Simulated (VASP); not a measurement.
# SbPb (Fm-3m) in VASP: further runs

Runs on SbPb. Level: PBEsol. Tasks: single point.

All numbers are computed with VASP 6.6.1; they aren't measurements. Logs are shortened: lines on timing, memory, paths and dates and some standing lists are left out, and cuts for length are marked.

## 1. The cell of the first run

It takes space group Fm-3m (No. 225, cubic). Conventional cell: a = 6.322 Å, b = 6.322 Å, c = 6.322 Å, α = 90.00°, β = 90.00°, γ = 90.00°. Sb (site symmetry m-3m) has 6 Pb at 3.16 Å within 4.2 Å. Within 4.2 Å of Pb (site symmetry m-3m) lie 6 Sb at 3.16 Å.

## 2. Single point, PBEsol

Contents of INCAR:

```
SYSTEM = SbPb
PREC = Accurate
ENCUT = 500
EDIFF = 1E-6
ISMEAR = -1
SIGMA = 0.5
LREAL = .FALSE.
LASPH = .TRUE.
NELM = 120
ALGO = Normal
ISIF = 2
LWAVE = .FALSE.
LCHARG = .FALSE.
GGA = PS
NBANDS = 16
GGA_COMPAT = .FALSE.
```

Contents of KPOINTS:

```
Automatic mesh
0
G
  8 8 8
  0 0 0
```

Contents of POSCAR:

```
SbPb
1.0
    0.0000000000      3.1612435000      3.1612435000
    3.1612435000      0.0000000000      3.1612435000
    3.1612435000      3.1612435000      0.0000000000
Sb Pb
1 1
Direct
    0.5000000000      0.5000000000      0.5000000000
    0.0000000000      0.0000000000      0.0000000000
```

Potentials or basis: VASP PAW PBE potentials, release 64 (Sb, Pb_d).

Started as:

```sh
$ cat potpaw_PBE.64/Sb/POTCAR potpaw_PBE.64/Pb_d/POTCAR > POTCAR
$ mpirun -np 1 vasp_std > vasp.out
```

OUTCAR:

```text
SYSTEM = SbPb
   PREC = Accurate
   ENCUT = 500
   EDIFF = 1E-6
   ISMEAR = -1
   LREAL = .FALSE.
   LASPH = .TRUE.
   NELM = 120
   ISIF = 2
   GGA = PS

 ion  position               nearest neighbor table
   1  0.500  0.500  0.500-   2 3.16   2 3.16   2 3.16   2 3.16   2 3.16   2 3.16
   2  0.000  0.000  0.000-   1 3.16   1 3.16   1 3.16   1 3.16   1 3.16   1 3.16

  LATTYP: Found a face centered cubic cell.
 ALAT       =     6.3224870000

  Lattice vectors:

 A1 = (   0.0000000000,   3.1612435000,   3.1612435000)
 A2 = (   3.1612435000,   0.0000000000,   3.1612435000)
 A3 = (   3.1612435000,   3.1612435000,   0.0000000000)

Analysis of symmetry for initial positions (statically):
=====================================================================
 Subroutine PRICEL returns:
 Original cell was already a primitive cell.

 Routine SETGRP: Setting up the symmetry group for a
 face centered cubic supercell.

 Subroutine GETGRP returns: Found 48 space group operations
 (whereof 48 operations were pure point group operations)
 out of a pool of 48 trial point group operations.

The static configuration has the point symmetry O_h .

Analysis of symmetry for dynamics (positions and initial velocities):
=====================================================================
 Subroutine PRICEL returns:
 Original cell was already a primitive cell.

 Routine SETGRP: Setting up the symmetry group for a
 face centered cubic supercell.

 Subroutine GETGRP returns: Found 48 space group operations
 (whereof 48 operations were pure point group operations)
 out of a pool of 48 trial point group operations.

The dynamic configuration has the point symmetry O_h .

 Subroutine INISYM returns: Found 48 space group operations
 (whereof 48 operations are pure point group operations),
 and found     1 'primitive' translations

----------------------------------------------------------------------------------------

                                     Primitive cell

  volume of cell :      63.1835

  direct lattice vectors                    reciprocal lattice vectors
     0.000000000  3.161243500  3.161243500    -0.158165608  0.158165608  0.158165608
     3.161243500  0.000000000  3.161243500     0.158165608 -0.158165608  0.158165608
     3.161243500  3.161243500  0.000000000     0.158165608  0.158165608 -0.158165608

  length of vectors
     4.470673432  4.470673432  4.470673432     0.273950869  0.273950869  0.273950869

  position of ions in fractional coordinates (direct lattice)
     0.500000000  0.500000000  0.500000000
     0.000000000  0.000000000  0.000000000

  ion indices of the primitive-cell ions
   primitive index   ion index
                 1           1
                 2           2

----------------------------------------------------------------------------------------

 KPOINTS: Automatic mesh

Automatic generation of k-mesh.
 Grid dimensions read from file:
 generate k-points for:    8    8    8

 Generating k-lattice:

  Cartesian coordinates                     Fractional coordinates (reciprocal lattice)
    -0.019770701  0.019770701  0.019770701     0.125000000  0.000000000  0.000000000
     0.019770701 -0.019770701  0.019770701     0.000000000  0.125000000  0.000000000
     0.019770701  0.019770701 -0.019770701     0.000000000  0.000000000  0.125000000

  Length of vectors
     0.034243859  0.034243859  0.034243859

  Shift w.r.t. Gamma in fractional coordinates (k-lattice)
     0.000000000  0.000000000  0.000000000

 Subroutine IBZKPT returns following result:
 ===========================================

 Found     29 irreducible k-points:

 Following reciprocal coordinates:
            Coordinates               Weight
  0.000000  0.000000  0.000000      1.000000
  0.125000  0.000000  0.000000      8.000000
  0.250000  0.000000  0.000000      8.000000
  0.375000  0.000000  0.000000      8.000000
  0.500000  0.000000  0.000000      4.000000
  0.125000  0.125000  0.000000      6.000000
[... 16 lines left out ...]
  0.500000  0.250000  0.125000     48.000000
 -0.375000  0.250000  0.125000     24.000000
 [... further k-points ...]
   k-points           NKPTS =     29   k-points in BZ     NKDIM =     29   number of bands    NBANDS=     16
   number of dos      NEDOS =    301   number of ions     NIONS =      2
   total plane-waves  NPLWV =  46656
   dimension x,y,z NGX =    36 NGY =   36 NGZ =   36
   dimension x,y,z NGXF=    72 NGYF=   72 NGZF=   72
   ions per type =               1   1
   NGX,Y,Z   is equivalent  to a cutoff of  13.39, 13.39, 13.39 a.u.
   NGXF,Y,Z  is equivalent  to a cutoff of  26.77, 26.77, 26.77 a.u.
 SYSTEM =  SbPb
   PREC   = accura    normal or accurate (medium, high low for compatibility)
   ISTART =      0    job   : 0-new  1-cont  2-samecut
   ICHARG =      2    charge: 1-file 2-atom 10-const
   ISPIN  =      1    spin polarized calculation?
   LNONCOLLINEAR =      F non collinear calculations
   LSORBIT =      F    spin-orbit coupling
   LASPH  =      T    aspherical Exc in radial PAW
   ENCUT  =  500.0 eV  36.75 Ry    6.06 a.u.   8.15  8.15  8.15*2*pi/ulx,y,z
   NELM   =    120;   NELMIN=  2; NELMDL= -5     # of ELM steps
   EDIFF  = 0.1E-05   stopping-criterion for ELM
   LREAL  =      F    real-space projection
   EDIFFG = 0.1E-04   stopping-criterion for IOM
   NSW    =      0    number of steps for IOM
   IBRION =     -1    ionic relax: 0-MD 1-quasi-New 2-CG
   NFREE  =      0    steps in history (QN), initial steepest desc. (CG)
   ISIF   =      2    stress and relaxation
   ISYM   =      2    0-nonsym 1-usesym 2-fastsym
   POTIM  = 0.5000    time-step for ionic-motion
   TEBEG  =    0.0;   TEEND  =   0.0 temperature during run
   PSTRESS=    0.0 pullay stress
   NELECT =      19.0000    total number of electrons
   NUPDOWN=      -1.0000    fix difference up-down
   EMIN   =  10.00;   EMAX   =-10.00  energy-range for DOS
   EFERMI =   0.00;   METHOD = LEGACY
   ISMEAR =    -1;   SIGMA  =   0.50  broadening in eV -4-tet -1-fermi 0-gaus
   EFERMI_NEDOS =   21; number of points for ismear=-14 and -15
   IALGO  =     38    algorithm
   IMIX   =      4    mixing-type and parameters
     AMIX     =   0.40;   BMIX     =  1.00
     AMIX_MAG =   1.60;   BMIX_MAG =  1.00
  volume/ion in A,a.u.               =      31.59       213.19
  Fermi-wavevector in a.u.,A,eV,Ry     =   1.096793  2.072639 16.367201  1.202955
  Thomas-Fermi vector in A             =   2.233142
   LORBIT       =      0    0 simple, 1 ext, 2 COOP (PROOUT), +10 PAW based schemes
   GGA     = PS    functional components
   LHFCALC =     F    Hartree Fock is set to
   AEXX    =    0.0000 exact exchange contribution
   IVDW    =     0    specifies the selected vdW correction
   LEPSILON=     F    determine dielectric tensor
   LRPA    =     F    only Hartree local field effects (RPA)
 non-spin polarized calculation
  energy-cutoff  :      500.00
  volume of cell :       63.18
 maximum number of plane-waves:      1639
 NGX is ok and might be reduce to    36
   NGX = 17   NGY = 17   NGZ = 17

 number of electron      18.9999998 magnetization

 Free energy of the ion-electron system (eV)
  ---------------------------------------------------
  ext. energy  EPLUGINS =         0.00000000
  ---------------------------------------------------
  free energy    TOTEN  =        -8.88171045 eV

  energy without entropy =       -7.94809329  energy(sigma->0) =       -8.41490187

 E-fermi :   6.2639     XC(G=0):  -9.7687

 val. band max:        6.1568693013   @ k =  -0.2500   0.2500   0.0000
 cond. band min:       6.2852098998   @ k =   0.5000   0.0000   0.0000
 fundamental gap:      0.1283405985
 Fermi energy:         6.2638888957

 k-point     1 :       0.0000    0.0000    0.0000
  band No.  band energies     occupation
      1     -10.4680      2.00000
      2     -10.4680      2.00000
      3     -10.4438      2.00000
      4     -10.4438      2.00000
      5     -10.4438      2.00000
      6      -5.4350      2.00000
[... 8 lines left out ...]
     15      12.0070      0.00002
     16      12.0070      0.00002

 k-point     2 :       0.1250    0.0000    0.0000
  band No.  band energies     occupation
      1     -10.4704      2.00000
      2     -10.4704      2.00000
      3     -10.4434      2.00000
      4     -10.4410      2.00000
      5     -10.4410      2.00000
      6      -5.2676      2.00000
[... 8 lines left out ...]
     15      12.3185      0.00001
     16      12.3185      0.00001

 k-point     3 :       0.2500    0.0000    0.0000
  band No.  band energies     occupation
      1     -10.4774      2.00000
      2     -10.4774      2.00000
      3     -10.4426      2.00000
      4     -10.4334      2.00000
      5     -10.4334      2.00000
      6      -4.7685      2.00000
[... 8 lines left out ...]
     15      13.1748      0.00000
     16      13.1748      0.00000

 k-point     4 :       0.3750    0.0000    0.0000
  band No.  band energies     occupation
      1     -10.4850      2.00000
      2     -10.4850      2.00000
      3     -10.4421      2.00000
      4     -10.4251      2.00000
      5     -10.4251      2.00000
      6      -3.9527      2.00000
[... 8 lines left out ...]
     15      14.4824      0.00000
     16      14.4824      0.00000
[... 324 lines left out ...]
 k-point    22 :       0.3750    0.2500    0.1250
  band No.  band energies     occupation
      1     -10.4959      2.00000
      2     -10.4691      2.00000
      3     -10.4458      2.00000
      4     -10.4274      2.00000
      5     -10.4265      2.00000
      6      -4.3388      2.00000
[... 8 lines left out ...]
     15      14.0811      0.00000
     16      15.3002      0.00000

 k-point    23 :       0.5000    0.2500    0.1250
  band No.  band energies     occupation
      1     -10.5017      2.00000
      2     -10.4754      2.00000
      3     -10.4410      2.00000
      4     -10.4260      2.00000
      5     -10.4202      2.00000
      6      -3.5596      2.00000
[... 8 lines left out ...]
     15      14.9445      0.00000
     16      15.3822      0.00000

 k-point    24 :      -0.3750    0.2500    0.1250
  band No.  band energies     occupation
      1     -10.5031      2.00000
      2     -10.4790      2.00000
      3     -10.4365      2.00000
      4     -10.4284      2.00000
      5     -10.4173      2.00000
      6      -2.6985      2.00000
[... 8 lines left out ...]
     15      13.5590      0.00000
     16      16.2756      0.00000

 [... further k-points ...]

------------------------ aborting loop because EDIFF is reached ----------------------------------------

  FORCE on cell =-STRESS in cart. coord.  units (eV):
  Direction    XX          YY          ZZ          XY          YZ          ZX
  --------------------------------------------------------------------------------------
  -------------------------------------------------------------------------------------
  Total        0.0480280      0.0480280      0.0480280      0.0000000     -0.0000000      0.0000000
  in kB        1.2178701      1.2178701      1.2178701      0.0000000     -0.0000000      0.0000000
  external PRESSURE =       1.2178701 kB  Pullay stress =       0.0000000 kB

 VOLUME and BASIS-vectors are now :
 -----------------------------------------------------------------------------
  energy-cutoff  :      500.00
  volume of cell :       63.18
      direct lattice vectors                 reciprocal lattice vectors
     0.000000000  3.161243500  3.161243500    -0.158165608  0.158165608  0.158165608
     3.161243500  0.000000000  3.161243500     0.158165608 -0.158165608  0.158165608
     3.161243500  3.161243500  0.000000000     0.158165608  0.158165608 -0.158165608

 POSITION                                       TOTAL-FORCE (eV/Angst)
 -----------------------------------------------------------------------------------
      3.16124      3.16124      3.16124         0.000000      0.000000      0.000000
      0.00000      0.00000      0.00000         0.000000      0.000000     -0.000000
 -----------------------------------------------------------------------------------
    total drift:                               -0.000000      0.000000      0.000000

  FREE ENERGIE OF THE ION-ELECTRON SYSTEM (eV)
  ---------------------------------------------------
  free  energy   TOTEN  =        -8.8817104485 eV

  energy  without entropy=       -7.9480932891  energy(sigma->0) =       -8.41490187
```

It took 21 s on 1 thread of Intel Xeon Platinum 8375C at 2.90GHz (Ice Lake), shared host; peak memory 0.21 GiB.

What came out:

```
Free energy            : -8.8817 eV
Pressure               : 0.1 GPa
Band gap on the k mesh : zero (an odd number of electrons rules out a gap without spin polarisation)
```

Levels at points of the mesh, in eV from the Fermi level:
```csv
k point,band 8,band 9,band 10,band 11,band 12,band 13
"(0.00, 0.00, 0.00)",-0.71,-0.71,-0.71,4.47,4.47,4.47
"(0.50, 0.00, 0.00)",0.02,0.02,0.76,1.12,1.14,1.14
"(0.50, 0.50, 0.00)",-4.68,-2.61,-2.61,2.96,6.48,6.48
```

Caveat: so wide a smearing shifts energies and pressures; the PAW data sets were made with another functional, which shifts forces and pressure a little; spin-orbit coupling is left out, which moves the levels of the heavy elements.

## 3. Single point, PBEsol

Contents of INCAR:

```
ALGO = Normal
EDIFF = 1E-6
ENCUT = 500
GGA = PS
GGA_COMPAT = False
ISIF = 2
ISMEAR = -1
LASPH = True
LCHARG = True
LELF = True
LREAL = False
LVHAR = True
LWAVE = False
NBANDS = 16
NELM = 120
PREC = Accurate
SIGMA = 0.3
```

Contents of KPOINTS:

```
k-points
0
Gamma
  8 8 8
```

POSCAR is that of step 2.

Potentials or basis: VASP PAW PBE potentials, release 64 (Sb, Pb_d).

Started as:

```sh
$ cat potpaw_PBE.64/Sb/POTCAR potpaw_PBE.64/Pb_d/POTCAR > POTCAR
$ mpirun -np 1 vasp_std > vasp.out
```

Run time: 21 s. Hardware: 1 thread of Intel Xeon Platinum 8375C at 2.90GHz (Ice Lake), shared host; peak memory 0.21 GiB.

The run converged. Its results:

```yaml
Free_energy: -8.5761 eV
Pressure: -0.8 GPa
Band_gap_on_the_k_mesh: zero (an odd number of electrons rules out a gap without spin polarisation)
```

Levels at points of the mesh, in eV from the Fermi level:
```
           k point  band 8  band 9  band 10  band 11  band 12  band 13
(0.00, 0.00, 0.00)   -0.64   -0.64    -0.64     4.54     4.54     4.54
(0.50, 0.00, 0.00)    0.09    0.09     0.83     1.19     1.21     1.21
(0.50, 0.50, 0.00)   -4.61   -2.54    -2.54     3.04     6.55     6.55
```

Caveat: so wide a smearing shifts energies and pressures; the PAW data sets were made with another functional, which shifts forces and pressure a little; spin-orbit coupling is left out, which moves the levels of the heavy elements.

(Continued in part 2 of 2.)
